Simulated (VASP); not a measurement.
# GaIr (P4/mmm) in VASP: notebook

Runs on GaIr. Level: r2SCAN. Tasks: single point.

Everything below comes from runs of VASP 6.6.1. Logs are shortened: lines on timing, memory, paths and dates and some standing lists are left out, and cuts for length are marked.

### Step 1. The cell of the first run

The structure is tetragonal, space group P4/mmm (No. 123). Conventional cell: a = 3.004 Å, b = 3.004 Å, c = 3.079 Å, α = 90.00°, β = 90.00°, γ = 90.00°. Within 3.5 Å of Ga (site symmetry 4/mmm) lie 8 Ir at 2.62 Å and 6 Ga at 3.00 to 3.08 Å. Within 3.5 Å of Ir (site symmetry 4/mmm) lie 8 Ga at 2.62 Å and 6 Ir at 3.00 to 3.08 Å.

### Step 2. Single point, r2SCAN (strain +0.0250 x Voigt [1, 0, 0, 0, 0, 0])

POSCAR reads:

```
GaIr
1.0
    3.0791000000      0.0000000000      0.0000000000
    0.0000000000      3.0040000000      0.0000000000
    0.0000000000      0.0000000000      3.0040000000
Ga Ir
1 1
Direct
    0.0000000000      0.0000000000      0.0000000000
    0.5000000000      0.5000000000      0.5000000000
```

INCAR.step1 reads:

```
  PREC = Accurate
  ENCUT = 520
  ISMEAR = 0
  SIGMA = 0.15
  LREAL = False
  LASPH = True
  NELM = 80
  NBANDS = 18
  GGA = PE
  ALGO = Normal
  EDIFF = 1E-4
  LWAVE = True
  LCHARG = False
```

INCAR.step2 reads:

```
  PREC = Accurate
  ENCUT = 520
  EDIFF = 1E-6
  ISMEAR = 0
  SIGMA = 0.15
  LREAL = False
  LASPH = True
  NELM = 80
  ALGO = Normal
  ISIF = 2
  LWAVE = False
  LCHARG = True
  METAGGA = R2SCAN
  LMIXTAU = True
  LELF = True
  LVHAR = True
  NBANDS = 18
  ISTART = 1
```

KPOINTS reads:

```
regular mesh
0
Gamma
  16 16 16
```

Potentials or basis: VASP PAW PBE potentials, release 64 (Ga_d, Ir).

Run with:

```sh
$ cat potpaw_PBE.64/Ga_d/POTCAR potpaw_PBE.64/Ir/POTCAR > POTCAR
$ cp INCAR.step1 INCAR
$ mpirun -np 1 vasp_std > vasp.out
$ cp INCAR.step2 INCAR
$ mpirun -np 1 vasp_std > vasp.out
```

OUTCAR:

```text
PREC = Accurate
   ENCUT = 520
   EDIFF = 1E-6
   ISMEAR = 0
   LREAL = False
   LASPH = True
   NELM = 80
   ISIF = 2
   METAGGA = R2SCAN
   ISTART = 1

 ion  position               nearest neighbor table
   1  0.000  0.000  0.000-   2 2.62   2 2.62   2 2.62   2 2.62   2 2.62   2 2.62   2 2.62   2 2.62

   2  0.500  0.500  0.500-   1 2.62   1 2.62   1 2.62   1 2.62   1 2.62   1 2.62   1 2.62   1 2.62

  LATTYP: Found a simple tetragonal cell.
 ALAT       =     3.0040000000
 C/A-ratio  =     1.0250000000

  Lattice vectors:

 A1 = (   0.0000000000,   3.0040000000,   0.0000000000)
 A2 = (   0.0000000000,   0.0000000000,   3.0040000000)
 A3 = (   3.0791000000,   0.0000000000,   0.0000000000)

Analysis of symmetry for initial positions (statically):
=====================================================================
 Subroutine PRICEL returns:
 Original cell was already a primitive cell.

 Routine SETGRP: Setting up the symmetry group for a
 simple tetragonal supercell.

 Subroutine GETGRP returns: Found 16 space group operations
 (whereof 16 operations were pure point group operations)
 out of a pool of 16 trial point group operations.

The static configuration has the point symmetry D_4h.

Analysis of symmetry for dynamics (positions and initial velocities):
=====================================================================
 Subroutine PRICEL returns:
 Original cell was already a primitive cell.

 Routine SETGRP: Setting up the symmetry group for a
 simple tetragonal supercell.

 Subroutine GETGRP returns: Found 16 space group operations
 (whereof 16 operations were pure point group operations)
 out of a pool of 16 trial point group operations.

The dynamic configuration has the point symmetry D_4h.

 Subroutine INISYM returns: Found 16 space group operations
 (whereof 16 operations are pure point group operations),
 and found     1 'primitive' translations

----------------------------------------------------------------------------------------

                                     Primitive cell

  volume of cell :      27.7858

  direct lattice vectors                    reciprocal lattice vectors
     3.079100000  0.000000000  0.000000000     0.324770225  0.000000000  0.000000000
     0.000000000  3.004000000  0.000000000     0.000000000  0.332889481  0.000000000
     0.000000000  0.000000000  3.004000000     0.000000000  0.000000000  0.332889481

  length of vectors
     3.079100000  3.004000000  3.004000000     0.324770225  0.332889481  0.332889481

  position of ions in fractional coordinates (direct lattice)
     0.000000000  0.000000000  0.000000000
     0.500000000  0.500000000  0.500000000

  ion indices of the primitive-cell ions
   primitive index   ion index
                 1           1
                 2           2

----------------------------------------------------------------------------------------

 KPOINTS: regular mesh

Automatic generation of k-mesh.
 Grid dimensions read from file:
 generate k-points for:   16   16   16

 Generating k-lattice:

  Cartesian coordinates                     Fractional coordinates (reciprocal lattice)
     0.020298139  0.000000000  0.000000000     0.062500000  0.000000000  0.000000000
     0.000000000  0.020805593  0.000000000     0.000000000  0.062500000  0.000000000
     0.000000000  0.000000000  0.020805593     0.000000000  0.000000000  0.062500000

  Length of vectors
     0.020298139  0.020805593  0.020805593

  Shift w.r.t. Gamma in fractional coordinates (k-lattice)
     0.000000000  0.000000000  0.000000000

 Subroutine IBZKPT returns following result:
 ===========================================

 Found    405 irreducible k-points:

 Following reciprocal coordinates:
            Coordinates               Weight
  0.000000  0.000000  0.000000      1.000000
  0.062500  0.000000  0.000000      2.000000
  0.125000  0.000000  0.000000      2.000000
  0.187500  0.000000  0.000000      2.000000
  0.250000  0.000000  0.000000      2.000000
  0.312500  0.000000  0.000000      2.000000
[... 16 lines left out ...]
  0.250000  0.125000  0.000000      8.000000
  0.312500  0.125000  0.000000      8.000000
 [... further k-points ...]
   k-points           NKPTS =    405   k-points in BZ     NKDIM =    405   number of bands    NBANDS=     18
   number of dos      NEDOS =    301   number of ions     NIONS =      2
   total plane-waves  NPLWV =  13824
   dimension x,y,z NGX =    24 NGY =   24 NGZ =   24
   dimension x,y,z NGXF=    48 NGYF=   48 NGZF=   48
   ions per type =               1   1
   NGX,Y,Z   is equivalent  to a cutoff of  12.96, 13.28, 13.28 a.u.
   NGXF,Y,Z  is equivalent  to a cutoff of  25.92, 26.56, 26.56 a.u.
 SYSTEM =  unknown system
   PREC   = accura    normal or accurate (medium, high low for compatibility)
   ISTART =      1    job   : 0-new  1-cont  2-samecut
   ICHARG =      0    charge: 1-file 2-atom 10-const
   ISPIN  =      1    spin polarized calculation?
   LNONCOLLINEAR =      F non collinear calculations
   LSORBIT =      F    spin-orbit coupling
   LASPH  =      T    aspherical Exc in radial PAW
   ENCUT  =  520.0 eV  38.22 Ry    6.18 a.u.   5.73  5.59  5.59*2*pi/ulx,y,z
   NELM   =     80;   NELMIN=  2; NELMDL=  0     # of ELM steps
   EDIFF  = 0.1E-05   stopping-criterion for ELM
   LREAL  =      F    real-space projection
   EDIFFG = 0.1E-04   stopping-criterion for IOM
   NSW    =      0    number of steps for IOM
   IBRION =     -1    ionic relax: 0-MD 1-quasi-New 2-CG
   NFREE  =      0    steps in history (QN), initial steepest desc. (CG)
   ISIF   =      2    stress and relaxation
   ISYM   =      2    0-nonsym 1-usesym 2-fastsym
   POTIM  = 0.5000    time-step for ionic-motion
   TEBEG  =    0.0;   TEEND  =   0.0 temperature during run
   PSTRESS=    0.0 pullay stress
   NELECT =      22.0000    total number of electrons
   NUPDOWN=      -1.0000    fix difference up-down
   EMIN   =  10.00;   EMAX   =-10.00  energy-range for DOS
   EFERMI =   0.00;   METHOD = LEGACY
   ISMEAR =     0;   SIGMA  =   0.15  broadening in eV -4-tet -1-fermi 0-gaus
   EFERMI_NEDOS =   21; number of points for ismear=-14 and -15
   IALGO  =     38    algorithm
   IMIX   =      4    mixing-type and parameters
     AMIX     =   0.40;   BMIX     =  1.00
     AMIX_MAG =   1.60;   BMIX_MAG =  1.00
  volume/ion in A,a.u.               =      13.89        93.75
  Fermi-wavevector in a.u.,A,eV,Ry     =   1.514518  2.862024 31.208574  2.293765
  Thomas-Fermi vector in A             =   2.624165
   LORBIT       =      0    0 simple, 1 ext, 2 COOP (PROOUT), +10 PAW based schemes
   METAGGA = R2SCAN    functional components
   LHFCALC =     F    Hartree Fock is set to
   AEXX    =    0.0000 exact exchange contribution
   IVDW    =     0    specifies the selected vdW correction
   LEPSILON=     F    determine dielectric tensor
   LRPA    =     F    only Hartree local field effects (RPA)
 non-spin polarized calculation
 Gauss-broadening in eV      SIGMA  =   0.15
  energy-cutoff  :      520.00
  volume of cell :       27.79
 maximum number of plane-waves:       764
 NGX is ok and might be reduce to    24
   NGX = 11   NGY = 11   NGZ = 11

 number of electron      22.0000009 magnetization

 Free energy of the ion-electron system (eV)
  ---------------------------------------------------
  ext. energy  EPLUGINS =         0.00000000
  ---------------------------------------------------
  free energy    TOTEN  =       -64.71134174 eV

  energy without entropy =      -64.70305590  energy(sigma->0) =      -64.70719882

 E-fermi :   9.6922     XC(G=0): -14.7936

 val. band max:        9.6911750800   @ k =   0.4375   0.1250   0.0000
 cond. band min:       9.6978077397   @ k =   0.4375   0.3750   0.3750
 fundamental gap:      0.0066326597
 Fermi energy:         9.6921963066

 k-point     1 :       0.0000    0.0000    0.0000
  band No.  band energies     occupation
      1      -6.5097      2.00000
      2      -6.4889      2.00000
      3      -6.2497      2.00000
      4      -6.2497      2.00000
      5      -6.2392      2.00000
      6      -3.6798      2.00000
[... 10 lines left out ...]
     17      22.6521      0.00000
     18      28.2973      0.00000

 k-point     2 :       0.0625    0.0000    0.0000
  band No.  band energies     occupation
      1      -6.5074      2.00000
      2      -6.4806      2.00000
      3      -6.2511      2.00000
      4      -6.2511      2.00000
      5      -6.2382      2.00000
      6      -3.6009      2.00000
[... 10 lines left out ...]
     17      22.8362      0.00000
     18      28.5036      0.00000

 k-point     3 :       0.1250    0.0000    0.0000
  band No.  band energies     occupation
      1      -6.5006      2.00000
      2      -6.4569      2.00000
      3      -6.2552      2.00000
      4      -6.2552      2.00000
      5      -6.2352      2.00000
      6      -3.3658      2.00000
[... 10 lines left out ...]
     17      23.5639      0.00000
     18      28.7586      0.00000

 k-point     4 :       0.1875    0.0000    0.0000
  band No.  band energies     occupation
      1      -6.4905      2.00000
      2      -6.4219      2.00000
      3      -6.2614      2.00000
      4      -6.2614      2.00000
      5      -6.2308      2.00000
      6      -2.9796      2.00000
[... 375 lines left out ...]
      4      -6.2674      2.00000
      5      -6.2363      2.00000
      6      -2.6584      2.00000
[... 10 lines left out ...]
     17      24.7162      0.00000
     18      26.4161      0.00000

 k-point    23 :       0.2500    0.1250    0.0000
  band No.  band energies     occupation
      1      -6.4561      2.00000
      2      -6.3617      2.00000
      3      -6.2930      2.00000
      4      -6.2756      2.00000
      5      -6.2348      2.00000
      6      -2.1384      2.00000
[... 10 lines left out ...]
     17      24.8418      0.00000
     18      26.7881      0.00000

 k-point    24 :       0.3125    0.1250    0.0000
  band No.  band energies     occupation
      1      -6.4456      2.00000
      2      -6.3218      2.00000
      3      -6.3051      2.00000
      4      -6.2833      2.00000
      5      -6.2339      2.00000
      6      -1.4929      2.00000
[... 10 lines left out ...]
     17      23.6591      0.00000
     18      25.7667      0.00000

 [... further k-points ...]
[... 5 lines left out ...]
  --------------------------------------------------------------------------------------
  -------------------------------------------------------------------------------------
  Total        0.0544567      0.0333406      0.0333406      0.0000000      0.0000000     -0.0000000
  in kB        3.1400613      1.9224737      1.9224737      0.0000000      0.0000000     -0.0000000
  external PRESSURE =       2.3283362 kB  Pullay stress =       0.0000000 kB

 VOLUME and BASIS-vectors are now :
 -----------------------------------------------------------------------------
  energy-cutoff  :      520.00
  volume of cell :       27.79
      direct lattice vectors                 reciprocal lattice vectors
     3.079100000  0.000000000  0.000000000     0.324770225  0.000000000  0.000000000
     0.000000000  3.004000000  0.000000000     0.000000000  0.332889481  0.000000000
     0.000000000  0.000000000  3.004000000     0.000000000  0.000000000  0.332889481

 POSITION                                       TOTAL-FORCE (eV/Angst)
 -----------------------------------------------------------------------------------
      0.00000      0.00000      0.00000         0.000000      0.000000      0.000000
      1.53955      1.50200      1.50200         0.000000      0.000000      0.000000
 -----------------------------------------------------------------------------------
    total drift:                                0.000000      0.000000     -0.000000

  FREE ENERGIE OF THE ION-ELECTRON SYSTEM (eV)
  ---------------------------------------------------
  free  energy   TOTEN  =       -64.7113417397 eV

  energy  without entropy=      -64.7030559029  energy(sigma->0) =      -64.70719882
```

It took 9.1 min on 1 thread of Intel Xeon 8259CL, shared host; peak memory 0.33 GiB.

What came out:

```yaml
Free_energy: -64.7113 eV
Pressure: 0.2 GPa
Band_gap_on_the_k_mesh: zero (bands 11 and 12 overlap by 0.80 eV)
```

Caveat: the cell differs from its parent crystal (strain +0.0250 x Voigt [1, 0, 0, 0, 0, 0]); the PAW data sets were made with another functional, which shifts forces and pressure a little; spin-orbit coupling is left out, which moves the levels of the heavy elements.

### Step 3. Single point, r2SCAN (strain +0.0500 x Voigt [1, 0, 0, 0, 0, 0])

POSCAR, as its differences from that of step 2:

```diff
@@ -2,3 +2,3 @@
 1.0
-    3.0791000000      0.0000000000      0.0000000000
+    3.1542000000      0.0000000000      0.0000000000
     0.0000000000      3.0040000000      0.0000000000
```

INCAR.step1 reads:

```
SYSTEM = GaIr
PREC = Accurate
ENCUT = 520
ISMEAR = 0
SIGMA = 0.15
LREAL = .FALSE.
LASPH = .TRUE.
NELM = 60
NBANDS = 18
GGA = PE
ALGO = Normal
EDIFF = 1E-4
LWAVE = .TRUE.
LCHARG = .FALSE.
```

INCAR.step2 reads:

```
SYSTEM = GaIr
PREC = Accurate
ENCUT = 520
EDIFF = 1E-6
ISMEAR = 0
SIGMA = 0.15
LREAL = .FALSE.
LASPH = .TRUE.
NELM = 60
ALGO = Normal
ISIF = 2
LWAVE = .FALSE.
LCHARG = .FALSE.
METAGGA = R2SCAN
LMIXTAU = .TRUE.
NBANDS = 18
ISTART = 1
```

KPOINTS reads:

```
Automatic mesh
0
G
  16 16 16
  0 0 0
```

Potentials or basis: VASP PAW PBE potentials, release 64 (Ga_d, Ir).

Run with:

```sh
$ cat potpaw_PBE.64/Ga_d/POTCAR potpaw_PBE.64/Ir/POTCAR > POTCAR
$ cp INCAR.step1 INCAR
$ mpirun -np 1 vasp_std > vasp.out
$ cp INCAR.step2 INCAR
$ mpirun -np 1 vasp_std > vasp.out
```

Wall time 9.4 min (1 thread of Intel Xeon 8259CL, shared host); peak memory 0.33 GiB.

The run converged. Its results:

- Free energy: -64.6995 eV
- Pressure: -5.3 GPa
- Band gap on the k mesh: zero (bands 11 and 12 overlap by 0.90 eV)

Stress tensor (GPa, compression positive):
```
-5.78  0.00  0.00
 0.00 -5.10  0.00
 0.00  0.00 -5.10
```

Levels at points of the mesh, in eV from the Fermi level:
```
           k point  band 7  band 8  band 9  band 10  band 11  band 12  band 13  band 14  band 15  band 16
(0.00, 0.00, 0.00)   -5.02   -4.94   -1.44    -1.44    -1.20     3.18     4.70     4.70     9.53    12.98
(0.50, 0.00, 0.00)   -8.62   -4.74   -3.28    -3.28    -1.17    -0.16     9.38    11.44    11.44    11.83
(0.00, 0.50, 0.00)   -8.08   -4.53   -3.91    -3.32    -1.37     0.76     9.01    10.92    10.93    11.70
(0.50, 0.50, 0.00)   -4.87   -3.54   -3.24    -2.51    -2.32    -0.15     2.86     3.60     9.32    13.51
(0.00, 0.50, 0.50)   -4.48   -3.13   -3.13    -2.79    -2.79     0.25     3.55     3.67     8.20    12.68
(0.50, 0.50, 0.50)   -6.53   -6.53   -1.32    -0.10     0.32     3.65     3.69     3.69     6.68     7.16
```

Caveat: the cell differs from its parent crystal (strain +0.0500 x Voigt [1, 0, 0, 0, 0, 0]); the cell stands under tension; the PAW data sets were made with another functional, which shifts forces and pressure a little; spin-orbit coupling is left out, which moves the levels of the heavy elements.

### Step 4. Single point, r2SCAN (strain +0.0750 x Voigt [1, 0, 0, 0, 0, 0])

POSCAR, as its differences from that of step 3:

```diff
@@ -2,3 +2,3 @@
 1.0
-    3.1542000000      0.0000000000      0.0000000000
+    3.2293000000      0.0000000000      0.0000000000
     0.0000000000      3.0040000000      0.0000000000
```

INCAR.step1 reads:

```
  PREC = Accurate
  ENCUT = 520
  ISMEAR = 0
  SIGMA = 0.15
  LREAL = False
  LASPH = True
  NELM = 60
  NBANDS = 18
  GGA = PE
  ALGO = Normal
  EDIFF = 1E-4
  LWAVE = True
  LCHARG = False
```

INCAR.step2 reads:

```
  PREC = Accurate
  ENCUT = 520
  EDIFF = 1E-6
  ISMEAR = 0
  SIGMA = 0.15
  LREAL = False
  LASPH = True
  NELM = 60
  ALGO = Normal
  ISIF = 2
  LWAVE = False
  LCHARG = False
  METAGGA = R2SCAN
  LMIXTAU = True
  NBANDS = 18
  ISTART = 1
```

KPOINTS reads:

```
Automatic mesh
0
Gamma
  16 16 16
```

Run with:

```sh
$ cat potpaw_PBE.64/Ga_d/POTCAR potpaw_PBE.64/Ir/POTCAR > POTCAR
$ cp INCAR.step1 INCAR
$ mpirun -np 1 vasp_std > vasp.out
$ cp INCAR.step2 INCAR
$ mpirun -np 1 vasp_std > vasp.out
```

Run time: 8.4 min. Hardware: 1 thread of Intel Xeon 8259CL, shared host; peak memory 0.34 GiB.

The run converged. Its results:

```yaml
Free_energy: -64.6643 eV
Pressure: -10.0 GPa
Band_gap_on_the_k_mesh: zero (bands 11 and 12 overlap by 1.13 eV)
```

Stress tensor (GPa, compression positive):
```
-10.54   0.00   0.00
  0.00  -9.76   0.00
  0.00   0.00  -9.76
```

Levels at points of the mesh, in eV from the Fermi level:
| k point | band 7 | band 8 | band 9 | band 10 | band 11 | band 12 | band 13 | band 14 | band 15 | band 16 |
| --- | --- | --- | --- | --- | --- | --- | --- | --- | --- | --- |
| (0.00, 0.00, 0.00) | -4.75 | -4.64 | -1.28 | -1.28 | -0.94 | 2.84 | 5.04 | 5.04 | 9.16 | 12.98 |
| (0.50, 0.00, 0.00) | -8.37 | -4.51 | -2.92 | -2.92 | -0.92 | -0.30 | 9.59 | 11.38 | 11.38 | 11.89 |
| (0.00, 0.50, 0.00) | -7.74 | -4.21 | -3.82 | -2.99 | -1.19 | 1.01 | 8.92 | 10.50 | 10.63 | 11.75 |
| (0.50, 0.50, 0.00) | -4.66 | -3.39 | -2.97 | -2.28 | -2.00 | -0.13 | 2.87 | 3.52 | 9.52 | 13.71 |
| (0.00, 0.50, 0.50) | -4.10 | -2.82 | -2.82 | -2.68 | -2.68 | 0.49 | 3.61 | 3.80 | 7.92 | 12.47 |
| (0.50, 0.50, 0.50) | -6.18 | -6.18 | -1.23 | -0.07 | 0.54 | 3.77 | 3.82 | 3.82 | 6.69 | 6.98 |

Caveat: the cell differs from its parent crystal (strain +0.0750 x Voigt [1, 0, 0, 0, 0, 0]); the cell stands under tension; the PAW data sets were made with another functional, which shifts forces and pressure a little; spin-orbit coupling is left out, which moves the levels of the heavy elements.

### Step 5. The runs side by side

| cell | gap on the mesh (eV) | pressure (GPa) |
| --- | --- | --- |
| a = 3.079, b = 3.004, c = 3.004 Å, 2 atoms | none | 0.2 |
| a = 3.154, b = 3.004, c = 3.004 Å, 2 atoms | none | -5.3 |
| a = 3.229, b = 3.004, c = 3.004 Å, 2 atoms | none | -10.0 |

Alike in all rows: task single point; level r2SCAN; potentials or basis VASP PAW PBE potentials, release 64 (Ga_d, Ir); no spin polarisation; k mesh 16 × 16 × 16; cutoff (eV) 520; smearing gaussian 0.15 eV.

Caveats: the PAW data sets were made with another functional, which shifts forces and pressure a little; spin-orbit coupling is left out, which moves the levels of the heavy elements; the cell stands under tension (at least some runs).

Absolute energies hang on the potentials; compare differences alone.
